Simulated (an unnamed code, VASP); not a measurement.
# Sr (fcc): VASP beside the unnamed code, part 2 of 2

Aim: how closely do two programs agree when they are given the same cell, functional and k mesh? The cell is taken from a series of runs on this material, whose earlier steps may have relaxed, scaled, displaced or heated it; both programs get it as it stands.

VASP 6.6.1 and the unnamed code.

So far. Step 2 (VASP: single point, PBE0): The run ends at a pressure of 0.88 GPa.

**3. The unnamed code: single point, PBE0**

Level of this step: the unnamed code beside VASP: Kohn-Sham DFT, plane waves, PBE0 (unnamed code).

The unnamed code runs on its PAW soft_1 files.

The same cell, functional, mesh and smearing now go to the unnamed code.

input.yaml

```yaml
crystal:
  lattice:
    - [0.0, 2.9611733559, 2.9611733559]
    - [2.9611733559, 0.0, 2.9611733559]
    - [2.9611733559, 2.9611733559, 0.0]
  atoms:
    - { symbol: Sr, position: [0.0, 0.0, 0.0] }
basis:
  ecutwfc: 420
  xc_grid: 2
hamiltonian:
  xc: pbe0
  pseudopotentials: { kind: paw, paw: { folder: soft_1 } }
kpoints:
  mp_grid: { grid: [7, 7, 7] }
scf:
  occupations: { method: fermi_dirac, width: 0.05 }
  max_iter: 150
output:
  forces: true
  stress: true
checkpoint:
  write: "../Sr.pbe0.run"
  compress: false
  write_wavefunctions: false
  write_every: 100000
```

Command:

```sh
> dft run input.yaml --threads 4 --pin off --max-ram 13189MiB --backend cpu --events-out ev --progress --plain --runs-dir out
```

Numbers of over 12 decimals in the logs are rounded to 6 here.

Output:

```text
Warning: output.stress: scf.convergence.dr2_threshold = 1e-7 eV (the SCF's general default) is looser than the 1e-10 eV advised for a printed stress (1e-10 eV for each atom of the cell: 1). What an SCF threshold leaves in a stress goes as its square root, and in the free energy as the threshold itself, and one threshold admits the most on a small cell: [figures from the program's tests cut] Set scf.convergence.dr2_threshold to 1e-10 eV or tighter. The threshold is an SCF's pass mark: one that does not reach it within its budget of iterations ends unconverged, or closes short of it on a stop that the run arms, and scf.convergence.dr2_threshold's page says what that costs each kind of run
Warning: output.stress: scf.exx.energy_threshold = 1e-6 eV is looser than the 1e-8 eV advised for a stress under a hybrid functional (1e-8 eV for each atom of the cell: 1). Every SCF of the exchange loop can meet its threshold on dr2 while the loop round them stops early: no threshold on dr2 bounds what that leaves in the stress. Set scf.exx.energy_threshold to 1e-8 eV or tighter. The threshold is the loop's pass mark: a loop that does not reach it within its budget of cycles ends unconverged, and scf.exx.energy_threshold's page has the law
Engine: dft, aarch64-unknown-linux-gnu
Pseudopotentials: kind: paw
Pseudopotential: Sr, paw, valence charge 10, recommended cutoff 420 eV (normal), soft_1/Sr.paw
Functional definition: PBE0
  parameter a = 0.25
  parameter kappa = 0.804
  parameter beta = 0.066725
  exchange = (1 - a)*pbe_x(kappa = kappa, mu = beta*pi^2/3) + a*exact_x
  correlation = pbe_c(beta = beta)
Crystal: 1 atoms, lattice volume = 51.930 Å³
Basis set: ecut = 420 eV, 965 PW (Γ), exchange–correlation on 60×60×60 points (8 copies of the dense FFT grid, shifted against one another)
Bands: 9, of which v1, the nominal top of the filled ones, is band 5 counted from 1 (4 counted from 0)
Symmetry: 48 space group operations
Space group: Fm-3m (ITA 225), of the structure as read, at distance tolerance 3.7e-5 Å
k-points: 20 of 343
Non-local potential: Sr, projectors of the file, l = 0: 3, l = 1: 2, l = 2: 2
PAW form: soft (Blöchl's): semilocal exchange-correlation on the pseudo side does not see the compensation charge
PAW frozen core: Sr, regenerated for the run's functional, and the local potential with it (the file was generated under x = pbe(κ = 0.804, μ = 0.219515), c = pbe(β = 0.066725))
PAW one-centre angular grid: Sr, 110 points (default); XC on 64 Gauss nodes
Initial density: superposition of atomic densities (chi_scale 0.1, normalization cell)
Initial wavefunctions: pseudopotential atomic-orbital guess
Functional: x = pbe(κ = 0.804, μ = 0.219515), c = pbe(β = 0.066725), warm-up for x = 0.75 pbe(κ = 0.804, μ = 0.219515) + 0.25 exact, c = pbe(β = 0.066725)
iter 1 solved again at ethr=2.02e-4 eV; its pass at ethr=1.00e-1 eV (dr2=2.02e-2 eV) is discarded
SCF iter   1: F=—  HF=-3544.239926 eV  |F-HF|=—  |Δ(HF+E_count)|=         —  Δρ=5.95e-3  dr2=2.11e-2  ethr=2.02e-4  ⟨swp⟩=7.5  Hψ=1355  notcnv=0
preconditioner: auto → none  [metal: Δε(μ)=0.084 eV  Ē_g=3.596 eV  σ=0.050 eV  W_gap=0.39  n_scr=8 (ndim 8)  ℏωp=7.3 eV  f_vac=0.000  D(μ)=1.53/eV (n_scr^D=14)  sad-step TF]
SCF iter   2: F=—  HF=-3544.242671 eV  |F-HF|=—  |Δ(HF+E_count)|=   2.75e-3  Δρ=3.87e-3  dr2=1.13e-2  ethr=2.02e-4  ⟨swp⟩=2.0  Hψ=307  notcnv=0
iter 3 solved again at ethr=3.49e-6 eV; its pass at ethr=1.13e-4 eV (dr2=3.49e-4 eV) is discarded
SCF iter   3: F=—  HF=-3544.244185 eV  |F-HF|=—  |Δ(HF+E_count)|=   1.51e-3  Δρ=5.59e-4  dr2=3.29e-4  ethr=3.49e-6  ⟨swp⟩=3.5  Hψ=754  notcnv=0
SCF iter   4: F=—  HF=-3544.244173 eV  |F-HF|=—  |Δ(HF+E_count)|=   1.18e-5  Δρ=8.20e-5  dr2=3.04e-6  ethr=3.29e-6  ⟨swp⟩=2.0  Hψ=289  notcnv=0
SCF iter   5: F=—  HF=-3544.244173 eV  |F-HF|=—  |Δ(HF+E_count)|=   3.49e-7  Δρ=9.21e-6  dr2=4.07e-8  ethr=3.04e-8  ⟨swp⟩=3.8  Hψ=384  notcnv=0
SCF iter   6: F=—  HF=-3544.244173 eV  |F-HF|=—  |Δ(HF+E_count)|=   2.54e-8  Δρ=2.57e-6  dr2=1.99e-9  ethr=4.07e-10  ⟨swp⟩=3.4  Hψ=381  notcnv=0
SCF iter   7: F=-3544.244173 eV  HF=-3544.244173 eV  |F-HF|=6.37e-12  |Δ(HF+E_count)|=   2.71e-9  Δρ=2.89e-7  dr2=2.93e-11  ethr=1.99e-11  ⟨swp⟩=3.2  Hψ=324  notcnv=0
SCF 1 converged in 7 iterations: F = -3544.244173 eV  dr2 = 2.93e-11
  greatest PAW one-centre occupation: 0.988 electrons in one spin orbital (limit 2), on the Sr atom at site 0 (counted from 0), in its partial waves of l = 0
Initial density: handed on by an earlier stage of this run
Initial wavefunctions: those handed on with the density
Functional: x = 0.75 pbe(κ = 0.804, μ = 0.219515) + 0.25 exact, c = pbe(β = 0.066725)
Frozen-core exchange: fock
iter 1 solved again at ethr=2.91e-5 eV; its pass at ethr=1.00e-1 eV (dr2=2.91e-3 eV) is discarded
[...]
preconditioner: auto → none  [insulator: Δε(μ)=0.231 eV  Ē_g=4.914 eV  σ=0.050 eV  W_gap=0.82  n_scr=8 (ndim 8)  ℏωp=7.3 eV  f_vac=0.000  D(μ)=0.49/eV (n_scr^D=0)]
[...]
SCF 2 converged in 5 iterations: F = -3546.539185 eV  dr2 = 9.58e-9
  greatest PAW one-centre occupation: 0.989 electrons in one spin orbital (limit 2), on the Sr atom at site 0 (counted from 0), in its partial waves of l = 0
hybrid outer 1: dexx = +8.670e-3 eV, tail = 7.90e-3 eV
Frozen-core exchange: fock
[...]
preconditioner: auto → none  [insulator: Δε(μ)=0.354 eV  Ē_g=4.927 eV  σ=0.050 eV  W_gap=0.94  n_scr=8 (ndim 8)  ℏωp=7.3 eV  f_vac=0.000  D(μ)=0.15/eV (n_scr^D=0)]
[...]
SCF 3 converged in 4 iterations: F = -3546.550703 eV  dr2 = 5.52e-9
  Residual-converged pass: ⟨swp⟩=4.6  Hψ=472  notcnv=0  max |occ|·‖R‖ = 2.3e-6 eV (tolerance 2.4e-6 eV)  dr2=6.20e-9  dr2_onsite=6.62e-10  max |Δocc| = 8.9e-11
hybrid outer 2: dexx = +1.229e-3 eV, tail = 1.39e-3 eV, Δε = 1.42e-1 eV (about 8.40e-2 eV left of the loop's levels)
Frozen-core exchange: fock
[...]
preconditioner: auto → none  [insulator: Δε(μ)=0.410 eV  Ē_g=4.931 eV  σ=0.050 eV  W_gap=0.97  n_scr=8 (ndim 8)  ℏωp=7.3 eV  f_vac=0.000  D(μ)=0.09/eV (n_scr^D=0)]
[...]
SCF 4 stopped early in 3 iterations: F = -3546.552889 eV  dr2 = 7.40e-5
hybrid outer 3: dexx = +6.371e-4 eV, tail = 1.77e-3 eV, Δε = 6.76e-2 eV (about 2.08e-2 eV left of the loop's levels)
Frozen-core exchange: fock
[...]
preconditioner: auto → none  [insulator: Δε(μ)=0.428 eV  Ē_g=4.933 eV  σ=0.050 eV  W_gap=0.97  n_scr=8 (ndim 8)  ℏωp=7.3 eV  f_vac=0.000  D(μ)=0.08/eV (n_scr^D=0)]
[...]
SCF iter   3: F=—  HF=-3546.553022 eV  |F-HF|=—  |Δ(HF+E_count)|=   5.29e-5  Δρ=3.10e-5  dr2=3.50e-6  ethr=1.95e-10  ⟨swp⟩=4.8  Hψ=542  notcnv=0  defer=1
SCF iter   4: F=—  HF=-3546.553021 eV  |F-HF|=—  |Δ(HF+E_count)|=   3.71e-7  Δρ=1.15e-6  dr2=2.19e-6  ethr=1.95e-10  ⟨swp⟩=4.4  Hψ=407  notcnv=0
SCF iter   5: F=—  HF=-3546.553027 eV  |F-HF|=—  |Δ(HF+E_count)|=   5.57e-6  Δρ=1.61e-5  dr2=9.25e-7  ethr=1.11e-11  ⟨swp⟩=5.2  Hψ=580  notcnv=0  defer=1
SCF iter   6: F=—  HF=-3546.553027 eV  |F-HF|=—  |Δ(HF+E_count)|=   1.01e-7  Δρ=2.41e-7  dr2=5.70e-7  ethr=1.11e-11  ⟨swp⟩=4.8  Hψ=428  notcnv=0
Mixer restart at iter 6: flushing history
SCF iter   7: F=—  HF=-3546.553028 eV  |F-HF|=—  |Δ(HF+E_count)|=   1.44e-6  Δρ=8.29e-6  dr2=2.41e-7  ethr=1.00e-12  ⟨swp⟩=5.9  Hψ=506  notcnv=0
SCF iter   8: F=—  HF=-3546.553029 eV  |F-HF|=—  |Δ(HF+E_count)|=   3.64e-7  Δρ=5.71e-6  dr2=7.48e-8  ethr=1.00e-12  ⟨swp⟩=5.0  Hψ=451  notcnv=0
SCF iter   9: F=-3546.553029 eV  HF=-3546.553029 eV  |F-HF|=2.17e-10  |Δ(HF+E_count)|=   1.01e-7  Δρ=6.30e-7  dr2=1.25e-9  ethr=1.00e-12  ⟨swp⟩=5.5  Hψ=450  notcnv=0
SCF 5 converged in 9 iterations: F = -3546.553029 eV  dr2 = 1.25e-9
  Residual-converged pass: ⟨swp⟩=2.1  Hψ=240  notcnv=0  max |occ|·‖R‖ = 2.2e-6 eV (tolerance 2.4e-6 eV)  dr2=1.25e-9  dr2_onsite=1.73e-12  max |Δocc| = 1.0e-14
hybrid outer 4: dexx = +6.572e-5 eV, tail = 4.50e-6 eV, Δε = 1.21e-2 eV (about 4.19e-3 eV left of the loop's levels)
Frozen-core exchange: fock
SCF iter   1: F=—  HF=-3546.553028 eV  |F-HF|=—  |Δ(HF+E_count)|=         —  Δρ=1.35e-6  dr2=2.94e-9  ethr=1.33e-9  ⟨swp⟩=5.3  Hψ=499  notcnv=0
preconditioner: auto → none  [insulator: Δε(μ)=0.431 eV  Ē_g=4.933 eV  σ=0.050 eV  W_gap=0.97  n_scr=8 (ndim 8)  ℏωp=7.3 eV  f_vac=0.000  D(μ)=0.07/eV (n_scr^D=0)]
SCF iter   2: F=-3546.553028 eV  HF=-3546.553028 eV  |F-HF|=4.17e-10  |Δ(HF+E_count)|=   1.53e-9  Δρ=9.22e-7  dr2=1.15e-9  ethr=2.02e-11  ⟨swp⟩=2.9  Hψ=306  notcnv=0  defer=1
SCF 6 converged in 2 iterations: F = -3546.553028 eV  dr2 = 1.15e-9
  Residual-converged pass: ⟨swp⟩=3.0  Hψ=314  notcnv=0  max |occ|·‖R‖ = 2.4e-6 eV (tolerance 2.4e-6 eV)  dr2=1.16e-9  dr2_onsite=7.37e-12  max |Δocc| = 1.8e-14
hybrid outer 5: dexx = +3.254e-9 eV, tail = 2.34e-9 eV, Δε = 8.80e-5 eV (about 6.78e-5 eV left of the loop's levels), ΔF = 2.30e-31 eV/Å (tail inf)
hybrid SCF converged: 5 outer / 23 inner (+7 warm-up), last move |dexx| = 3.25e-9 eV, tail = 2.34e-9 eV
Stability not checked: this state was not tested for a lower state beside it, because the functional holds exact exchange (a hybrid, or Hartree-Fock), whose exchange loop this test does not read (fock_operator; see scf.lower_state_search)
Free energy (F): -3546.553028 eV
Frozen-core exchange: fock
Harris-Foulkes:  -3546.553028 eV  (|F-HF|=4.17e-10)
Internal energy: -3546.552019 eV  (E = F + TS)
E sigma→0 (E₀):  -3546.552524 eV
Entropy (-TS):   -0.001009 eV (-1.009 meV/atom)
Fermi energy:    5.541977 eV
--- Per-component energies (eV) ---
  E_band       = -151.113841
  E_kinetic    = 229.326603
  E_local      = -771.935286  (includes V_loc(G=0)·N_el)
  E_nonlocal   = 233.299457
  E_hartree    = 186.511033
  E_xc         = -133.493146
  E_vxc        = -118.312081  (∫ρ·V_xc dr)
  E_exx        = -26.592211  (= α·E_x^exact, valence–valence)
  E_paw        = -2705.927423  (= ΣΔE_a)
  E_vpaw       = -43.330077  (= ΣTr[D̂ρ^β])
  E_aug_tail   = -0.000016  (compensation charges beyond the density's cutoff)
  E_ewald      = -557.383683
  E_core_change = -0.357347  (= ΣΔE_core)
  E_smearing   = -0.001009  (= −TS)
  E_closure    = -0.000000  (closes the sum)
  Σ components = -3546.553028   (vs F -3546.553028, Δ=0.00e0)
--- Forces (eV/Å), atoms counted from 1 ---
  atom   1  Sr     0.00000000    -0.00000000     0.00000000
  max |Σ_I F_I| component: 1.97e-31 eV/Å
--- Stress (GPa, compression-positive) ---
        0.915319      -0.000000       0.000000
       -0.000000       0.915319       0.000000
       -0.000000       0.000000       0.915319
  P = ⅓ Tr σ = 0.9153 GPa (9.153 kbar)
--- Band table (eV; the first three rows and the last of 20) ---
  k-point 0: bands = ["-34.3161", "-14.8923", "-14.8923", "-14.8923", "0.6664", "8.9329", "8.9329"]
  k-point 1: bands = ["-34.3123", "-14.9443", "-14.8987", "-14.8987", "1.0646", "8.3660", "9.0730"]
  k-point 2: bands = ["-34.3039", "-15.0576", "-14.9133", "-14.9133", "2.1786", "7.3111", "9.0145"]
  k-point 19: bands = ["-34.2903", "-15.0698", "-15.0563", "-14.9759", "5.3266", "6.4635", "6.8290"]
  guard bands above this table: 2 of the run's 9 bands. The solve was not asked for them (output.publish_guard_bands: true or output.eigenvalues: true publishes all)
```

Run time: 22 s. Hardware: 4 threads of Arm Neoverse N1, shared host; peak memory 1.1 GiB.

The run ends at a pressure of 0.92 GPa.

**4. Side by side**

Known differences besides the potentials themselves: exact exchange at q = 0 is treated differently, which shows on coarse meshes; VASP keeps PBE cores, the unnamed code makes them for the functional; the cutoff is 420 eV in the unnamed code and 400 eV in VASP; VASP takes a coarser grid for exact exchange (PRECFOCK = Fast). Total energies have different zeros and are not compared.

Both answers:

```
              quantity  unnamed  VASP  difference
        pressure (GPa)    0.92   0.88       +0.04
gap on the k mesh (eV)   0.431  0.479      -0.049
```

A gap on the mesh is an upper bound, since the band edges may lie between its points.

**5. Outcome**

```yaml
difference_in_gap_on_the_k_mesh_single_point_pbe0: -0.049 eV
```

The difference in gap on the k mesh is -0.049 eV (single point, PBE0), within the 0.08 eV picked in this series as the mark of a large difference. How closely two codes agree says nothing of how well the functional describes the real material.

[Lines on the potential files, build, host, timing and source positions are cut from VASP's logs without a mark.]

[Logs are printed without paths, hosts, clocks, repeated set-up lines and the standing remarks that a program may print on its own settings, such as how far it seeks lower states.]

[Hosts, paths, dates, database ids (printed as entryN), source tags and the programs' standing remarks are cut or masked in the printed files.]

[VASP runs that did not converge can be left out without a line of their own.]
